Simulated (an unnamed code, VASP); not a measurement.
# Cross-check of Sn11Ge5Te16 (Sn0.7Ge0.3Te, rock-salt cubic) between VASP and the unnamed code

Aim: how closely do two programs agree when they are given the same cell, functional and k mesh? The cell is invented: As first built, before any earlier steps moved the atoms or strained the cell (in the runner's words): 1x2x2 conventional cells of the SnTe type (32 atoms: 5 Ge, 11 Sn, 16 Te); Sn/Ge share their sites, one random draw; start lattice by linear mixing of the end members' cells; atoms moved at random by 0.02 A. It may not be a known or stable phase. Of the first pair: The structure shown is the start of the unnamed-code relaxation below; VASP solves that cell, so the two are compared at the walk's first step.

Calculated with the unnamed code; plane waves, with VASP 6.6.1 beside it; PBE.

### Step 1. Set-up

The cell holds 32 atoms: 5 Ge, 11 Sn and 16 Te. Its edges and angles: a = 6.215 Å, b = 12.430 Å, c = 12.430 Å, α = 90.0°, β = 90.0°, γ = 90.0°. It derives from SnTe (SnTe type, space group 225), repeated 1×2×2. As first built, before any earlier steps moved the atoms or strained the cell (in the runner's words): 1x2x2 conventional cells of the SnTe type (32 atoms: 5 Ge, 11 Sn, 16 Te); Sn/Ge share their sites, one random draw; start lattice by linear mixing of the end members' cells; atoms moved at random by 0.02 A.

### Step 2. The unnamed code: relaxation, PBE

The unnamed code runs on its default PAW (the set named soft_2) files.

The two programs are compared at the cell with which this relaxation starts, whose forces are those of its first step.

input.yaml

```yaml
crystal:
  lattice:
    - [6.21482, 0.0, 0.0]
    - [0.0, 12.42964, 0.0]
    - [0.0, 0.0, 12.42964]
  atoms:
    - { symbol: Ge, position: [0.00115, 0.25017, 0.7485] }
    - { symbol: Ge, position: [0.99991, 0.75112, 0.24784] }
    - { symbol: Ge, position: [0.49853, 0.49694, 0.24793] }
    - { symbol: Ge, position: [0.99407, 0.49962, 0.49796] }
    - { symbol: Ge, position: [0.50087, 0.75025, 0.4997] }
    - { symbol: Sn, position: [0.9919, 0.99913, 0.99992] }
    - { symbol: Sn, position: [0.00036, 0.24754, 0.24923] }
    - { symbol: Sn, position: [0.49685, 0.9987, 0.25171] }
    - { symbol: Sn, position: [0.4974, 0.24995, 0.00142] }
    - { symbol: Sn, position: [0.99812, 0.99982, 0.50018] }
    - { symbol: Sn, position: [0.50021, 0.99803, 0.75012] }
    - { symbol: Sn, position: [0.50437, 0.24751, 0.50138] }
    - { symbol: Sn, position: [0.00038, 0.49897, 0.00322] }
    - { symbol: Sn, position: [0.50245, 0.74807, 0.00012] }
    - { symbol: Sn, position: [0.00186, 0.7497, 0.7511] }
    - { symbol: Sn, position: [0.49979, 0.50107, 0.75231] }
    - { symbol: Te, position: [0.49783, 0.00033, 0.99925] }
    - { symbol: Te, position: [0.50041, 0.24809, 0.24907] }
    - { symbol: Te, position: [0.99937, 0.00145, 0.25184] }
    - { symbol: Te, position: [0.99574, 0.24872, 0.00104] }
    - { symbol: Te, position: [0.49359, 0.99925, 0.49984] }
    - { symbol: Te, position: [0.50405, 0.25111, 0.74947] }
    - { symbol: Te, position: [0.99881, 0.9996, 0.75245] }
    - { symbol: Te, position: [0.99862, 0.24951, 0.50057] }
    - { symbol: Te, position: [0.49961, 0.49968, 0.99821] }
    - { symbol: Te, position: [0.49996, 0.74929, 0.25188] }
    - { symbol: Te, position: [0.0021, 0.49996, 0.25108] }
    - { symbol: Te, position: [0.99891, 0.75169, 0.99999] }
    - { symbol: Te, position: [0.50188, 0.49792, 0.50056] }
    - { symbol: Te, position: [0.49457, 0.74673, 0.74951] }
    - { symbol: Te, position: [0.9971, 0.50026, 0.75361] }
    - { symbol: Te, position: [0.99732, 0.749, 0.50033] }
kpoints:
  mp_grid: { grid: [4, 2, 2], shift: [0.5, 0.5, 0.5] }
hamiltonian:
  xc: pbe
scf:
  occupations: { method: methfessel_paxton, width: 0.15 }
output:
  forces: true
  stress: true
relax:
  f_tol: 0.02
  max_steps: 45
  cell: { stress_tol: 0.1 }
```

Started as:

```
$ dft run input.yaml --threads 4 --pin off --max-ram 15360MiB --backend cpu --events-out ev --progress --plain --runs-dir out
```

Numbers of over 12 decimals in the logs are rounded to 6 here.

What it wrote:

```text
The last accepted step is kept in <dir> (removed where the run ends without a failure and the disk answers)
Engine: dft, aarch64-unknown-linux-gnu
Pseudopotentials: kind: paw
Pseudopotential: Ge, paw, valence charge 14, recommended cutoff 420 eV (normal), Ge.paw
Pseudopotential: Sn, paw, valence charge 14, recommended cutoff 420 eV (normal), Sn.paw
Pseudopotential: Te, paw, valence charge 16, recommended cutoff 420 eV (normal), Te.paw
Functional definition: PBE
  parameter kappa = 0.804
  parameter beta = 0.066725
  exchange = pbe_x(kappa = kappa, mu = beta*pi^2/3)
  correlation = pbe_c(beta = beta)
Crystal: 32 atoms, lattice volume = 960.165 Å³
Basis set: ecut = 420 eV, 18781 PW (Γ), exchange–correlation on 90×180×180 points (8 copies of the dense FFT grid, shifted against one another)
Bands: 288, of which v1, the nominal top of the filled ones, is band 240 counted from 1 (239 counted from 0)
Symmetry: 1 space group operations
Space group: P1 (ITA 1), of the structure as read, at distance tolerance 9.9e-5 Å
k-points: 8 of 16 (time reversal used)
Non-local potential: Ge, projectors of the file, l = 0: 2, l = 1: 2, l = 2: 3, l = 3: 1
Non-local potential: Sn, projectors of the file, l = 0: 2, l = 1: 2, l = 2: 2, l = 3: 2
Non-local potential: Te, projectors of the file, l = 0: 2, l = 1: 2, l = 2: 2, l = 3: 2
PAW form: soft (Blöchl's): semilocal exchange-correlation on the pseudo side does not see the compensation charge
PAW one-centre angular grid: Ge, 590 points (default); XC on 64 Gauss nodes
PAW one-centre angular grid: Sn, 590 points (default); XC on 64 Gauss nodes
PAW one-centre angular grid: Te, 590 points (default); XC on 64 Gauss nodes
Initial density: superposition of atomic densities (neutral atoms: chi_scale 0, normalization atom), corrected by the library's trained network
Initial wavefunctions: pseudopotential atomic-orbital guess
Functional: x = pbe(κ = 0.804, μ = 0.219515), c = pbe(β = 0.066725)
SCF iter   1: F=—  HF=-199426.507056 eV  |F-HF|=—  |Δ(HF+E_count)|=         —  Δρ=1.23e-3  dr2=6.48e-2  ethr=1.77e-3  ⟨swp⟩=6.8  Hψ=9080  notcnv=0
preconditioner: auto → Resta (q_TF=auto, 2.431 Å⁻¹)  ε∞=4.5  [insulator: Δε(μ)=0.621 eV  Ē_g=8.060 eV  σ=0.150 eV  W_gap=1.01  n_scr=232 (ndim 8)  ℏωp=15.2 eV  f_vac=0.009  D(μ)=-0.34/eV (n_scr^D=0)  ε∞_Penn≈4.5]
SCF iter   2: F=—  HF=-199426.480614 eV  |F-HF|=—  |Δ(HF+E_count)|=   2.64e-2  S|Δr|=    0.00e0  Δρ=7.10e-4  dr2=6.66e-3  ethr=1.35e-5  ⟨swp⟩=2.0  Hψ=3736  notcnv=0
SCF iter   3: F=—  HF=-199426.480377 eV  |F-HF|=—  |Δ(HF+E_count)|=   2.37e-4  S|Δr|=    0.00e0  Δρ=2.95e-4  dr2=1.23e-3  ethr=1.39e-6  ⟨swp⟩=2.2  Hψ=3030  notcnv=0
SCF iter   4: F=—  HF=-199426.480517 eV  |F-HF|=—  |Δ(HF+E_count)|=   1.40e-4  S|Δr|=    0.00e0  Δρ=7.85e-5  dr2=6.65e-5  ethr=2.57e-7  ⟨swp⟩=2.0  Hψ=3314  notcnv=0
SCF iter   5: F=—  HF=-199426.480791 eV  |F-HF|=—  |Δ(HF+E_count)|=   2.75e-4  S|Δr|=    0.00e0  Δρ=2.88e-5  dr2=1.37e-5  ethr=1.39e-8  ⟨swp⟩=2.0  Hψ=3808  notcnv=0
SCF iter   6: F=—  HF=-199426.480796 eV  |F-HF|=—  |Δ(HF+E_count)|=   4.11e-6  S|Δr|=    0.00e0  Δρ=9.44e-6  dr2=1.57e-6  ethr=2.86e-9  ⟨swp⟩=2.0  Hψ=3336  notcnv=0
SCF iter   7: F=—  HF=-199426.480796 eV  |F-HF|=—  |Δ(HF+E_count)|=   2.50e-7  S|Δr|=    0.00e0  Δρ=4.12e-6  dr2=2.64e-7  ethr=3.27e-10  ⟨swp⟩=2.0  Hψ=3341  notcnv=0
SCF iter   8: F=-199426.480796 eV  HF=-199426.480796 eV  |F-HF|=6.02e-9  |Δ(HF+E_count)|=   9.98e-8  S|Δr|=    0.00e0  Δρ=1.29e-6  dr2=2.73e-8  ethr=2.08e-11  ⟨swp⟩=4.0  Hψ=7456  notcnv=0
WARN: on these k-points the computed levels leave a gap of 0.5777 eV at the electron count, 3.9 widths of the methfessel_paxton smearing (0.1500 eV); against the step filling of these same bands (every level under the gap full, every level over it empty) smearing changes F+E_penalty+E_count by +0.826 meV and its σ→0 estimate by -1.030 meV; at least one of the two is larger in size than the energy tolerance (0.100 meV [...]
SCF 1 converged in 8 iterations: F = -199426.480796 eV  dr2 = 2.73e-8
  greatest PAW one-centre occupation: 0.998 electrons in one spin orbital (limit 2), on the Ge atom at site 4 (counted from 0), in its partial waves of l = 2
relax step   1: F+E_penalty+E_count = -199426.48079596 eV  Δ(F+E_penalty+E_count) = +0.000e0 eV  max|allowed force component| = 5.548e-1 eV/Å  Δτ_max = 0.0000 Å  P = +2.117 GPa  Ω = 960.165 Å³  (8 SCF iters, dr2 threshold 1.00e-7 eV, accepted)
Crystal: 32 atoms, lattice volume = 1030.565 Å³
[...]
Initial wavefunctions: pseudopotential atomic-orbital guess (no wavefunctions were taken with the density)
iter 1 solved again at ethr=2.61e-7 eV; its pass at ethr=3.10e-3 eV (dr2=1.25e-3 eV) is discarded
SCF iter   1: F=—  HF=-199427.462570 eV  |F-HF|=—  |Δ(HF+E_count)|=         —  Δρ=6.49e-4  dr2=1.27e-4  ethr=2.61e-7  ⟨swp⟩=4.0  Hψ=14555  notcnv=0
preconditioner: auto → Resta (q_TF=auto, 2.403 Å⁻¹)  ε∞=4.5  [insulator: Δε(μ)=0.867 eV  Ē_g=7.844 eV  σ=0.150 eV  W_gap=1.00  n_scr=238 (ndim 8)  ℏωp=14.7 eV  f_vac=0.016  D(μ)=-0.01/eV (n_scr^D=0)  ε∞_Penn≈4.5]
SCF iter   2: F=—  HF=-199427.518554 eV  |F-HF|=—  |Δ(HF+E_count)|=   5.60e-2  S|Δr|=    0.00e0  Δρ=3.28e-4  dr2=2.59e-5  ethr=2.64e-8  ⟨swp⟩=2.0  Hψ=2947  notcnv=0
[...]
SCF converged after 8 iterations
Stability not checked: this state was not tested for a lower state beside it, because cold or Methfessel-Paxton smearing, or corrected tetrahedra, fill the levels in a way that the test cannot read (fill_not_monotonic; see scf.lower_state_search)
Free energy (F): -199427.537753 eV
Harris-Foulkes:  -199427.537753 eV  (|F-HF|=3.49e-10)
Internal energy: -199427.537859 eV  (E = F + TS)
E sigma→0 (E₀):  -199427.537780 eV
Entropy (-TS):   0.000106 eV (0.003 meV/atom)
Fermi energy:    8.759873 eV
Step filling:    the computed levels leave a gap of 0.8653 eV = 5.8 smearing widths at the electron count; against every level under it full and every level over it empty, smearing changes F+E_penalty+E_count by +5.62e-3 meV and its σ→0 estimate by -0.021 meV
--- Per-component energies (eV) ---
  E_band       = -6273.433480
  E_kinetic    = 5458.615444
  E_local      = -43644.633195  (includes V_loc(G=0)·N_el)
  E_nonlocal   = -3257.797961
  E_hartree    = 24828.202894
  E_xc         = -6573.395951
  E_vxc        = -3038.060053  (∫ρ·V_xc dr)
  E_paw        = -130135.431235  (= ΣΔE_a)
  E_vpaw       = -11447.963427  (= ΣTr[D̂ρ^β])
  E_aug_tail   = -0.001419  (compensation charges beyond the density's cutoff)
  E_ewald      = -46103.096436
  E_smearing   = 0.000106  (= −TS)
  E_closure    = 0.000000  (closes the sum)
  Σ components = -199427.537753   (vs F -199427.537753, Δ=0.00e0)
--- Forces (eV/Å), atoms counted from 1 ---
  atom   1  Ge    -0.00206166    -0.00461089    -0.00131354
  atom   2  Ge    -0.00007346    -0.00183079     0.00309375
  atom   3  Ge    -0.00816066    -0.00334713    -0.00271969
  atom   4  Ge     0.00323606    -0.00173103    -0.00076764
  atom   5  Ge    -0.00024558    -0.00194584    -0.00155913
  atom   6  Sn    -0.00307711    -0.00257014    -0.00295753
  atom   7  Sn    -0.00183752    -0.00047878    -0.00136019
  atom   8  Sn    -0.00179663    -0.00421225    -0.00121207
  atom   9  Sn    -0.00039747    -0.00453720    -0.00384199
  atom  10  Sn     0.00133456     0.00199790     0.00000477
  atom  11  Sn    -0.00125474     0.00073478    -0.00014028
  atom  12  Sn    -0.00102945     0.00305782    -0.00069755
  atom  13  Sn    -0.00000359     0.00057597    -0.00153885
  atom  14  Sn    -0.00219787     0.00103077     0.00259033
  atom  15  Sn     0.00064600     0.00058910    -0.00027492
  atom  16  Sn    -0.00016624    -0.00006739    -0.00403233
  atom  17  Te     0.00256397     0.00378999    -0.00094478
  atom  18  Te    -0.00087481     0.00650014     0.00292463
  atom  19  Te     0.00068392     0.00223796     0.00503446
  atom  20  Te    -0.00068765     0.00135209     0.00371439
  atom  21  Te    -0.00558386     0.00113096     0.00046983
  atom  22  Te     0.00163468    -0.00155448     0.00137344
  atom  23  Te     0.00207655    -0.00265377     0.00117784
  atom  24  Te     0.00266835     0.00064679    -0.00131934
  atom  25  Te     0.00081978     0.00182749     0.00608923
  atom  26  Te     0.00289068     0.00359872     0.00113768
  atom  27  Te     0.00578757    -0.00057869    -0.00009538
  atom  28  Te     0.00167232     0.00000254    -0.00631654
  atom  29  Te     0.00378727    -0.00145390    -0.00125280
  atom  30  Te    -0.00202111    -0.00031720     0.00263404
  atom  31  Te     0.00010772     0.00211824     0.00213390
  atom  32  Te     0.00155992     0.00069873    -0.00003259
  max |Σ_I F_I| component: 1.17e-6 eV/Å
--- Stress (GPa, compression-positive) ---
        0.005030      -0.001507      -0.008857
       -0.001507       0.003184      -0.005044
       -0.008857      -0.005044       0.003060
  P = ⅓ Tr σ = 0.0038 GPa (0.038 kbar)
--- Relaxed structure (9 steps of the walk, 8 accepted, 1 SCFs on fresh bases) ---
  F+E_penalty+E_count = -199427.53775344 eV   max|allowed force component| = 8.161e-3 eV/Å   (the final SCF, on the basis selected at the relaxed cell)
  cell:  # Å, volume = 1027.5366 Å³
    - [6.367355, 0.063006, 0.064060]
    - [0.126011, 12.706587, 0.167381]
    - [0.128119, 0.167381, 12.704870]
  atoms:
    - { symbol: Ge, position: [-0.036134, 0.243059, 0.738499] }
    - { symbol: Ge, position: [0.978070, 0.736140, 0.242598] }
    - { symbol: Ge, position: [0.465386, 0.490934, 0.242947] }
    - { symbol: Ge, position: [0.976211, 0.490944, 0.491481] }
    - { symbol: Ge, position: [0.551349, 0.736728, 0.488243] }
    - { symbol: Sn, position: [0.990868, 0.996474, 0.997667] }
    - { symbol: Sn, position: [-0.014332, 0.242240, 0.242164] }
    - { symbol: Sn, position: [0.497992, 0.988498, 0.249890] }
    - { symbol: Sn, position: [0.494764, 0.246186, -0.00393616] }
    - { symbol: Sn, position: [0.989039, 0.989060, 0.496853] }
    - { symbol: Sn, position: [0.486828, 0.998511, 0.747667] }
    - { symbol: Sn, position: [0.488134, 0.243510, 0.497142] }
    - { symbol: Sn, position: [-0.011275, 0.495635, -0.00630017] }
    - { symbol: Sn, position: [0.493516, 0.745628, -0.00521412] }
    - { symbol: Sn, position: [-0.011514, 0.742037, 0.740418] }
    - { symbol: Sn, position: [0.500196, 0.499030, 0.740925] }
    - { symbol: Te, position: [0.505655, 0.00365776, 1.007514] }
    - { symbol: Te, position: [0.497808, 0.263313, 0.254950] }
    - { symbol: Te, position: [1.007377, 0.000104721, 0.255100] }
    - { symbol: Te, position: [1.006323, 0.253990, 0.00107288] }
    - { symbol: Te, position: [0.500727, 1.003618, 0.506002] }
    - { symbol: Te, position: [0.517298, 0.256848, 0.753373] }
    - { symbol: Te, position: [0.998746, 1.016231, 0.754158] }
    - { symbol: Te, position: [0.997262, 0.264145, 0.511719] }
    - { symbol: Te, position: [0.500196, 0.503890, 1.015879] }
    - { symbol: Te, position: [0.532160, 0.746558, 0.264424] }
    - { symbol: Te, position: [0.013838, 0.509223, 0.263150] }
    - { symbol: Te, position: [1.002496, 0.752647, 1.016456] }
    - { symbol: Te, position: [0.532136, 0.513123, 0.499499] }
    - { symbol: Te, position: [0.500776, 0.756095, 0.754308] }
    - { symbol: Te, position: [1.010582, 0.501954, 0.751499] }
    - { symbol: Te, position: [1.005614, 0.749165, 0.501192] }
```

Elapsed: 18 min, on 4 threads of Arm Neoverse V1, shared host; peak memory 5.6 GiB.

### Step 3. VASP: single point, PBE, start cell, pair 1

The same cell, functional, mesh and smearing now go to VASP, with its own data sets.

Lines of VASP's logs that name or quote its potential files are left out.

INCAR

```
SYSTEM = Sn11Ge5Te16
PREC = Accurate
ENCUT = 410
EDIFF = 1E-06
NELM = 120
ISMEAR = 1
SIGMA = 0.15
LREAL = Auto
ALGO = Normal
GGA = PE
NBANDS = 188
LORBIT = 11
LWAVE = .FALSE.
LCHARG = .FALSE.
ISIF = 2
ISYM = 0
LASPH = .TRUE.
GGA_COMPAT = .FALSE.
EFERMI = MIDGAP
KPAR = 4
```

POSCAR

```
Sn11Ge5Te16
1.0
    6.2148200000      0.0000000000      0.0000000000
    0.0000000000     12.4296400000      0.0000000000
    0.0000000000      0.0000000000     12.4296400000
Ge Sn Te
5 11 16
Direct
    0.0011424305      0.2501681465      0.7485011633
    0.9999163290      0.7511239264      0.2478430590
    0.4985341490      0.4969411825      0.2479315571
    0.9940754519      0.4996202625      0.4979629338
    0.5008672818      0.7502469903      0.4997007154
    0.9919032249      0.9991278911      0.9999163290
    0.0003539926      0.2475373382      0.2492268481
    0.4968446391      0.9987014910      0.2517128412
    0.4974078091      0.2499509238      0.0014159702
    0.9981141851      0.9998197856      0.5001834325
    0.5002075684      0.9980337323      0.7501182657
    0.5043750261      0.2475132023      0.5013821800
    0.0003861737      0.4989685944      0.0032181141
    0.5024441577      0.7480667179      0.0001206793
    0.0018665062      0.7496999109      0.7510997905
    0.4997892135      0.5010684139      0.7523065833
    0.4978261639      0.0003298567      0.9992485704
    0.5004167458      0.2480924629      0.2490659424
    0.9993692496      0.0014481514      0.2518415658
    0.9957327807      0.2487199951      0.0010378418
    0.4935943438      0.9992485704      0.4998374852
    0.5040532147      0.2511094448      0.7494665976
    0.9988060797      0.9996025629      0.7524513984
    0.9986129928      0.2495084331      0.5005696062
    0.4996122172      0.4996765795      0.9982107285
    0.4999662098      0.7492896013      0.2518817922
    0.0021078647      0.4999581645      0.2510772637
    0.9989026231      0.7516870963      0.9999887366
    0.5018809877      0.4979227073      0.5005615609
    0.4945758686      0.7467312006      0.7495068240
    0.9971004792      0.5002638854      0.7536099195
    0.9973257472      0.7489999710      0.5003282476
```

KPOINTS

```
Points of the shifted mesh
16
Reciprocal
 0.1250000000  0.2500000000  0.2500000000 1
 0.1250000000  0.2500000000  0.7500000000 1
 0.1250000000  0.7500000000  0.2500000000 1
 0.1250000000  0.7500000000  0.7500000000 1
 0.3750000000  0.2500000000  0.2500000000 1
 0.3750000000  0.2500000000  0.7500000000 1
 0.3750000000  0.7500000000  0.2500000000 1
 0.3750000000  0.7500000000  0.7500000000 1
 0.6250000000  0.2500000000  0.2500000000 1
 0.6250000000  0.2500000000  0.7500000000 1
 0.6250000000  0.7500000000  0.2500000000 1
 0.6250000000  0.7500000000  0.7500000000 1
 0.8750000000  0.2500000000  0.2500000000 1
 0.8750000000  0.2500000000  0.7500000000 1
 0.8750000000  0.7500000000  0.2500000000 1
 0.8750000000  0.7500000000  0.7500000000 1
```

The projector-augmented-wave data sets are Ge_d, Sn_d and Te (PBE family, release 64).

Started as:

```
$ mpirun -np 4 vasp_std
```

What it wrote:

```text
[banner, memory and clock lines left out]
running    4 mpi-ranks, on    1 nodes
[...]
LDA part: xc-table for (Slater+PW92), standard interpolation
 POSCAR, INCAR and KPOINTS ok, starting setup
[...]
entering main loop
       N       E                     dE             d eps       ncg     rms          rms(c)
DAV:   1     0.404456447715E+04    0.40446E+04   -0.11261E+05  7092   0.218E+03
DAV:   2     0.778531519582E+03   -0.32660E+04   -0.31720E+04  6016   0.658E+02
DAV:   3    -0.205632140443E+02   -0.79909E+03   -0.76004E+03  6680   0.235E+02
DAV:   4    -0.116533816230E+03   -0.95971E+02   -0.91778E+02  7072   0.800E+01
[...]
DAV:  15    -0.121078839586E+03   -0.44486E-05   -0.73943E-06  6064   0.747E-03    0.190E-02
DAV:  16    -0.121078836710E+03    0.28758E-05   -0.25238E-06  4960   0.566E-03    0.428E-03
DAV:  17    -0.121078836116E+03    0.59445E-06   -0.77184E-07  3600   0.238E-03
   1 F= -.12107884E+03 E0= -.12109169E+03  d E =0.385511E-01
```

From OUTCAR (step 3):

```text
  Total       13.3695440     11.7807118     11.7955635      0.0088797     -0.0277627     -0.0099033
  in kB       22.3090729     19.6578699     19.6826523      0.0148171     -0.0463261     -0.0165251
  external PRESSURE =      20.5498650 kB  Pullay stress =       0.0000000 kB

 POSITION                                       TOTAL-FORCE (eV/Angst)
 -----------------------------------------------------------------------------------
      0.00710      3.10950      9.30360        -0.012137      0.026379     -0.019253
      6.21430      9.33620      3.08060         0.007194     -0.109497      0.090843
      3.09830      6.17680      3.08170        -0.014164      0.067065      0.135924
      6.17800      6.21010      6.18950        -0.022179      0.056723     -0.018584
      3.11280      9.32530      6.21110         0.024854     -0.117162     -0.082990
      6.16450     12.41880     12.42860         0.083792      0.035835      0.036134
      0.00220      3.07680      3.09780         0.001521      0.177744      0.035393
      3.08780     12.41350      3.12870         0.030234     -0.117645     -0.079079
      3.09130      3.10680      0.01760        -0.012038     -0.040778     -0.112183
      6.20310     12.42740      6.21710        -0.055771     -0.085362      0.048640
      3.10870     12.40520      9.32370        -0.012574      0.093467      0.004983
      3.13460      3.07650      6.23200        -0.066324      0.167145      0.005850
      0.00240      6.20200      0.04000        -0.020725     -0.000423     -0.055470
      3.12260      9.29820      0.00150        -0.037898      0.066121      0.092607
[...]
-----------------------------------------------------------------------------------
    total drift:                                0.011496      0.017682     -0.018916

  FREE ENERGIE OF THE ION-ELECTRON SYSTEM (eV)
  ---------------------------------------------------
  free  energy   TOTEN  =      -121.0788361158 eV

  energy  without entropy=     -121.1173872602  energy(sigma->0) =     -121.09168650

[... 3 further parts left out ...]
[key lines of the parts left out:]
E-fermi :   7.0949
```

Methfessel-Paxton smearing is not meant for a cell with a gap.

(Part 1 of 2 ends here.)

[Lines on the potential files, build, host, timing and source positions are cut from VASP's logs without a mark.]

[Logs are printed without paths, hosts, clocks, repeated set-up lines and the standing remarks that a program may print on its own settings, such as how far it seeks lower states.]

[Hosts, paths, dates, database ids (printed as entryN), source tags and the programs' standing remarks are cut or masked in the printed files.]

[VASP runs that did not converge can be left out without a line of their own.]
